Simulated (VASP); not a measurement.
# Sr2MgIrO6 (Fm-3m) in VASP: single point with PBEsol

Aim: the single point of Sr2MgIrO6 with PBEsol.

Program: VASP 6.6.1. These are calculated values, not measurements. Logs are shortened: lines on timing, memory, paths and dates and some standing lists are left out, and cuts for length are marked.

## 1. The structure

The structure is cubic, space group Fm-3m (No. 225). Conventional cell: a = 7.973 Å, b = 7.973 Å, c = 7.973 Å, α = 90.00°, β = 90.00°, γ = 90.00°. Sr (site symmetry -43m) is surrounded by 12 O at 2.82 Å. Around Mg (site symmetry m-3m) lie 6 O at 2.04 Å. Ir (site symmetry m-3m) is surrounded by 6 O at 1.94 Å. O (site symmetry 4mm) is surrounded by 1 Ir at 1.94 Å and 1 Mg at 2.04 Å.

The cell comes from a database or a generator and needn't be the stable form of this composition.

## 2. Single point, PBEsol

The input, INCAR:

```
SYSTEM = Sr2MgIrO6
PREC = Accurate
ENCUT = 520
EDIFF = 1E-6
ISMEAR = -1
SIGMA = 0.1
LREAL = .FALSE.
LASPH = .TRUE.
NELM = 60
ALGO = Normal
ISIF = 2
LWAVE = .FALSE.
LCHARG = .TRUE.
GGA = PS
LELF = .TRUE.
LVHAR = .TRUE.
NBANDS = 44
```

The input, KPOINTS:

```
regular mesh
0
G
  4 4 4
  0 0 0
```

The input, POSCAR:

```
Sr2MgIrO6
1.0
    0.0000000000      3.9864930000      3.9864930000
    3.9864930000      0.0000000000      3.9864930000
    3.9864930000      3.9864930000      0.0000000000
Sr Mg Ir O
2 1 1 6
Direct
    0.7500000000      0.7500000000      0.7500000000
    0.2500000000      0.2500000000      0.2500000000
    0.0000000000      0.0000000000      0.0000000000
    0.5000000000      0.5000000000      0.5000000000
    0.7438280000      0.7438280000      0.2561720000
    0.7438280000      0.2561720000      0.7438280000
    0.2561720000      0.7438280000      0.2561720000
    0.7438280000      0.2561720000      0.2561720000
    0.2561720000      0.2561720000      0.7438280000
    0.2561720000      0.7438280000      0.7438280000
```

Potentials or basis: VASP PAW PBE potentials, release 64 (Sr_sv, Mg, Ir, O).

Started as:

```console
cat potpaw_PBE.64/Sr_sv/POTCAR potpaw_PBE.64/Mg/POTCAR potpaw_PBE.64/Ir/POTCAR potpaw_PBE.64/O/POTCAR > POTCAR
mpirun -np 1 vasp_std > vasp.out
```

OUTCAR:

```text
SYSTEM = Sr2MgIrO6
   PREC = Accurate
   ENCUT = 520
   EDIFF = 1E-6
   ISMEAR = -1
   LREAL = .FALSE.
   LASPH = .TRUE.
   NELM = 60
   ISIF = 2
   GGA = PS

 ion  position               nearest neighbor table
   1  0.750  0.750  0.750-  10 2.82   6 2.82   5 2.82   9 2.82   8 2.82   9 2.82   7 2.82   7 2.82
                             8 2.82   5 2.82   6 2.82  10 2.82   4 3.45   3 3.45   4 3.45   4 3.45
   2  0.250  0.250  0.250-   9 2.82   7 2.82   8 2.82   6 2.82   7 2.82  10 2.82   5 2.82   8 2.82
                            10 2.82   5 2.82   6 2.82   9 2.82   3 3.45   4 3.45   3 3.45   3 3.45
   3  0.000  0.000  0.000-   5 2.04   6 2.04   7 2.04   8 2.04   9 2.04  10 2.04   1 3.45   2 3.45
                             1 3.45   1 3.45   1 3.45   2 3.45   2 3.45   2 3.45
   4  0.500  0.500  0.500-   5 1.94   6 1.94   7 1.94   8 1.94   9 1.94  10 1.94   1 3.45   2 3.45
                             2 3.45   2 3.45   2 3.45   1 3.45   1 3.45   1 3.45
   5  0.744  0.744  0.256-   4 1.94   3 2.04   1 2.82   2 2.82   2 2.82   1 2.82
   6  0.744  0.256  0.744-   4 1.94   3 2.04   1 2.82   2 2.82   2 2.82   1 2.82
   7  0.256  0.744  0.256-   4 1.94   3 2.04   2 2.82   2 2.82   1 2.82   1 2.82
   8  0.744  0.256  0.256-   4 1.94   3 2.04   2 2.82   2 2.82   1 2.82   1 2.82
   9  0.256  0.256  0.744-   4 1.94   3 2.04   2 2.82   2 2.82   1 2.82   1 2.82
  10  0.256  0.744  0.744-   4 1.94   3 2.04   1 2.82   2 2.82   2 2.82   1 2.82

  LATTYP: Found a face centered cubic cell.
 ALAT       =     7.9729860000

  Lattice vectors:

 A1 = (   0.0000000000,   3.9864930000,   3.9864930000)
 A2 = (   3.9864930000,   0.0000000000,   3.9864930000)
 A3 = (   3.9864930000,   3.9864930000,   0.0000000000)

Analysis of symmetry for initial positions (statically):
=====================================================================
 Subroutine PRICEL returns:
 Original cell was already a primitive cell.

 Routine SETGRP: Setting up the symmetry group for a
 face centered cubic supercell.

 Subroutine GETGRP returns: Found 48 space group operations
[... 9 lines left out ...]

 Routine SETGRP: Setting up the symmetry group for a
 face centered cubic supercell.

 Subroutine GETGRP returns: Found 48 space group operations
[... 11 lines left out ...]
                                     Primitive cell

  volume of cell :     126.7077

  direct lattice vectors                    reciprocal lattice vectors
     0.000000000  3.986493000  3.986493000    -0.125423524  0.125423524  0.125423524
     3.986493000  0.000000000  3.986493000     0.125423524 -0.125423524  0.125423524
     3.986493000  3.986493000  0.000000000     0.125423524  0.125423524 -0.125423524

  length of vectors
     5.637752467  5.637752467  5.637752467     0.217239916  0.217239916  0.217239916

  position of ions in fractional coordinates (direct lattice)
     0.750000000  0.750000000  0.750000000
     0.250000000  0.250000000  0.250000000
     0.000000000  0.000000000  0.000000000
     0.500000000  0.500000000  0.500000000
     0.743828000  0.743828000  0.256172000
     0.743828000  0.256172000  0.743828000
     0.256172000  0.743828000  0.256172000
     0.743828000  0.256172000  0.256172000
     0.256172000  0.256172000  0.743828000
     0.256172000  0.743828000  0.743828000

  ion indices of the primitive-cell ions
   primitive index   ion index
                 1           1
                 2           2
                 3           3
                 4           4
                 5           5
                 6           6
                 7           7
                 8           8
                 9           9
                10          10

----------------------------------------------------------------------------------------

 KPOINTS: regular mesh

Automatic generation of k-mesh.
 Grid dimensions read from file:
 generate k-points for:    4    4    4

 Generating k-lattice:

  Cartesian coordinates                     Fractional coordinates (reciprocal lattice)
    -0.031355881  0.031355881  0.031355881     0.250000000  0.000000000  0.000000000
     0.031355881 -0.031355881  0.031355881     0.000000000  0.250000000  0.000000000
     0.031355881  0.031355881 -0.031355881     0.000000000  0.000000000  0.250000000

  Length of vectors
     0.054309979  0.054309979  0.054309979

  Shift w.r.t. Gamma in fractional coordinates (k-lattice)
     0.000000000  0.000000000  0.000000000

 Subroutine IBZKPT returns following result:
 ===========================================

 Found      8 irreducible k-points:

 Following reciprocal coordinates:
            Coordinates               Weight
  0.000000  0.000000  0.000000      1.000000
  0.250000  0.000000  0.000000      8.000000
  0.500000  0.000000  0.000000      4.000000
  0.250000  0.250000  0.000000      6.000000
  0.500000  0.250000  0.000000     24.000000
 -0.250000  0.250000  0.000000     12.000000
  0.500000  0.500000  0.000000      3.000000
 -0.250000  0.500000  0.250000      6.000000
   k-points           NKPTS =      8   k-points in BZ     NKDIM =      8   number of bands    NBANDS=     44
   number of dos      NEDOS =    301   number of ions     NIONS =     10
   total plane-waves  NPLWV =  74088
   dimension x,y,z NGX =    42 NGY =   42 NGZ =   42
   dimension x,y,z NGXF=    84 NGYF=   84 NGZF=   84
   ions per type =               2   1   1   6
   NGX,Y,Z   is equivalent  to a cutoff of  12.38, 12.38, 12.38 a.u.
   NGXF,Y,Z  is equivalent  to a cutoff of  24.77, 24.77, 24.77 a.u.
 SYSTEM =  Sr2MgIrO6
   PREC   = accura    normal or accurate (medium, high low for compatibility)
   ISTART =      0    job   : 0-new  1-cont  2-samecut
   ICHARG =      2    charge: 1-file 2-atom 10-const
   ISPIN  =      1    spin polarized calculation?
   LNONCOLLINEAR =      F non collinear calculations
   LSORBIT =      F    spin-orbit coupling
   LASPH  =      T    aspherical Exc in radial PAW
   ENCUT  =  520.0 eV  38.22 Ry    6.18 a.u.  10.48 10.48 10.48*2*pi/ulx,y,z
   NELM   =     60;   NELMIN=  2; NELMDL= -5     # of ELM steps
   EDIFF  = 0.1E-05   stopping-criterion for ELM
   LREAL  =      F    real-space projection
   EDIFFG = 0.1E-04   stopping-criterion for IOM
   NSW    =      0    number of steps for IOM
   IBRION =     -1    ionic relax: 0-MD 1-quasi-New 2-CG
   NFREE  =      0    steps in history (QN), initial steepest desc. (CG)
   ISIF   =      2    stress and relaxation
   ISYM   =      2    0-nonsym 1-usesym 2-fastsym
   POTIM  = 0.5000    time-step for ionic-motion
   TEBEG  =    0.0;   TEEND  =   0.0 temperature during run
   PSTRESS=    0.0 pullay stress
   NELECT =      67.0000    total number of electrons
   NUPDOWN=      -1.0000    fix difference up-down
   EMIN   =  10.00;   EMAX   =-10.00  energy-range for DOS
   EFERMI =   0.00;   METHOD = LEGACY
   ISMEAR =    -1;   SIGMA  =   0.10  broadening in eV -4-tet -1-fermi 0-gaus
   EFERMI_NEDOS =   21; number of points for ismear=-14 and -15
   IALGO  =     38    algorithm
   IMIX   =      4    mixing-type and parameters
     AMIX     =   0.40;   BMIX     =  1.00
     AMIX_MAG =   1.60;   BMIX_MAG =  1.00
  volume/ion in A,a.u.               =      12.67        85.51
  Fermi-wavevector in a.u.,A,eV,Ry     =   1.323830  2.501675 23.844548  1.752525
  Thomas-Fermi vector in A             =   2.453409
   LORBIT       =      0    0 simple, 1 ext, 2 COOP (PROOUT), +10 PAW based schemes
   GGA     = PS    functional components
   LHFCALC =     F    Hartree Fock is set to
   AEXX    =    0.0000 exact exchange contribution
   IVDW    =     0    specifies the selected vdW correction
   LEPSILON=     F    determine dielectric tensor
   LRPA    =     F    only Hartree local field effects (RPA)
 non-spin polarized calculation
  energy-cutoff  :      520.00
  volume of cell :      126.71
 maximum number of plane-waves:      3479
 NGX is ok and might be reduce to    42
   NGX = 21   NGY = 21   NGZ = 21

 number of electron      66.9999983 magnetization

 Free energy of the ion-electron system (eV)
  ---------------------------------------------------
  ext. energy  EPLUGINS =         0.00000000
  ---------------------------------------------------
  free energy    TOTEN  =       -67.78694062 eV

  energy without entropy =      -67.58548151  energy(sigma->0) =      -67.68621107

 E-fermi :   3.5619     XC(G=0): -11.0809

 val. band max:        3.5507263160   @ k =   0.5000   0.0000   0.0000
 cond. band min:       3.6883006322   @ k =  -0.2500   0.2500   0.0000
 fundamental gap:      0.1375743162
 Fermi energy:         3.5619251360

 k-point     1 :       0.0000    0.0000    0.0000
  band No.  band energies     occupation
      1     -30.0246      2.00000
      2     -29.9777      2.00000
      3     -15.0215      2.00000
      4     -13.9036      2.00000
      5     -13.9036      2.00000
      6     -13.6260      2.00000
[... 36 lines left out ...]
     43       9.3819      0.00000
     44      10.6093      0.00000

 k-point     2 :       0.2500    0.0000    0.0000
  band No.  band energies     occupation
      1     -30.0170      2.00000
      2     -29.9839      2.00000
      3     -14.9909      2.00000
      4     -14.0135      2.00000
      5     -14.0135      2.00000
      6     -13.9814      2.00000
[... 36 lines left out ...]
     43      10.0082      0.00000
     44      10.9217      0.00000

 k-point     3 :       0.5000    0.0000    0.0000
  band No.  band energies     occupation
      1     -29.9999      2.00000
      2     -29.9996      2.00000
      3     -14.9148      2.00000
      4     -14.3109      2.00000
      5     -14.0993      2.00000
      6     -14.0993      2.00000
[... 224 lines left out ...]
     43      11.7997      0.00000
     44      11.8093      0.00000

 k-point     8 :      -0.2500    0.5000    0.2500
  band No.  band energies     occupation
      1     -29.9993      2.00000
      2     -29.9993      2.00000
      3     -14.9347      2.00000
      4     -14.5832      2.00000
      5     -13.9792      2.00000
      6     -13.8357      2.00000
[... 36 lines left out ...]
     43      11.0012      0.00000
     44      11.0723      0.00000

------------------------ aborting loop because EDIFF is reached ----------------------------------------

  FORCE on cell =-STRESS in cart. coord.  units (eV):
  Direction    XX          YY          ZZ          XY          YZ          ZX
  --------------------------------------------------------------------------------------
  -------------------------------------------------------------------------------------
  Total       -4.8022733     -4.8022733     -4.8022733     -0.0000000     -0.0000000      0.0000000
  in kB      -60.7231711    -60.7231711    -60.7231711     -0.0000000     -0.0000000      0.0000000
  external PRESSURE =     -60.7231711 kB  Pullay stress =       0.0000000 kB

 VOLUME and BASIS-vectors are now :
 -----------------------------------------------------------------------------
  energy-cutoff  :      520.00
  volume of cell :      126.71
      direct lattice vectors                 reciprocal lattice vectors
     0.000000000  3.986493000  3.986493000    -0.125423524  0.125423524  0.125423524
     3.986493000  0.000000000  3.986493000     0.125423524 -0.125423524  0.125423524
     3.986493000  3.986493000  0.000000000     0.125423524  0.125423524 -0.125423524

 POSITION                                       TOTAL-FORCE (eV/Angst)
 -----------------------------------------------------------------------------------
      5.97974      5.97974      5.97974         0.000000      0.000000     -0.000000
      1.99325      1.99325      1.99325        -0.000000     -0.000000      0.000000
      0.00000      0.00000      0.00000         0.000000      0.000000      0.000000
      3.98649      3.98649      3.98649        -0.000000      0.000000     -0.000000
      3.98649      3.98649      5.93053         0.000000      0.000000     -0.183353
      3.98649      5.93053      3.98649         0.000000     -0.183353      0.000000
      3.98649      2.04246      3.98649         0.000000      0.183353      0.000000
      2.04246      3.98649      3.98649         0.183353      0.000000      0.000000
      3.98649      3.98649      2.04246         0.000000      0.000000      0.183353
      5.93053      3.98649      3.98649        -0.183353      0.000000      0.000000
 -----------------------------------------------------------------------------------
    total drift:                               -0.000000     -0.000000      0.000000

  FREE ENERGIE OF THE ION-ELECTRON SYSTEM (eV)
  ---------------------------------------------------
  free  energy   TOTEN  =       -67.7869406213 eV

  energy  without entropy=      -67.5854815095  energy(sigma->0) =      -67.68621107
```

Run time: 42 s. Hardware: 1 thread of Intel Xeon Platinum 8559C (Emerald Rapids), shared host; peak memory 0.27 GiB.

What came out:

```
Free energy            : -67.7869 eV
Pressure               : -6.1 GPa
Largest force          : 0.183 eV/Å
Band gap on the k mesh : none (metal or under the smearing width)
```

Forces on the atoms (eV/Å):
```
Sr   0.000  0.000  0.000
Sr   0.000  0.000  0.000
Mg   0.000  0.000  0.000
Ir   0.000  0.000  0.000
O    0.000  0.000 -0.183
O    0.000 -0.183  0.000
O    0.000  0.183  0.000
O    0.183  0.000  0.000
O    0.000  0.000  0.183
O   -0.183  0.000  0.000
```

Caveat: the PAW data sets were made with another functional, which shifts forces and pressure a little; an odd number of electrons without spin polarisation forces a metal; a magnetic or distorted state may lie lower.
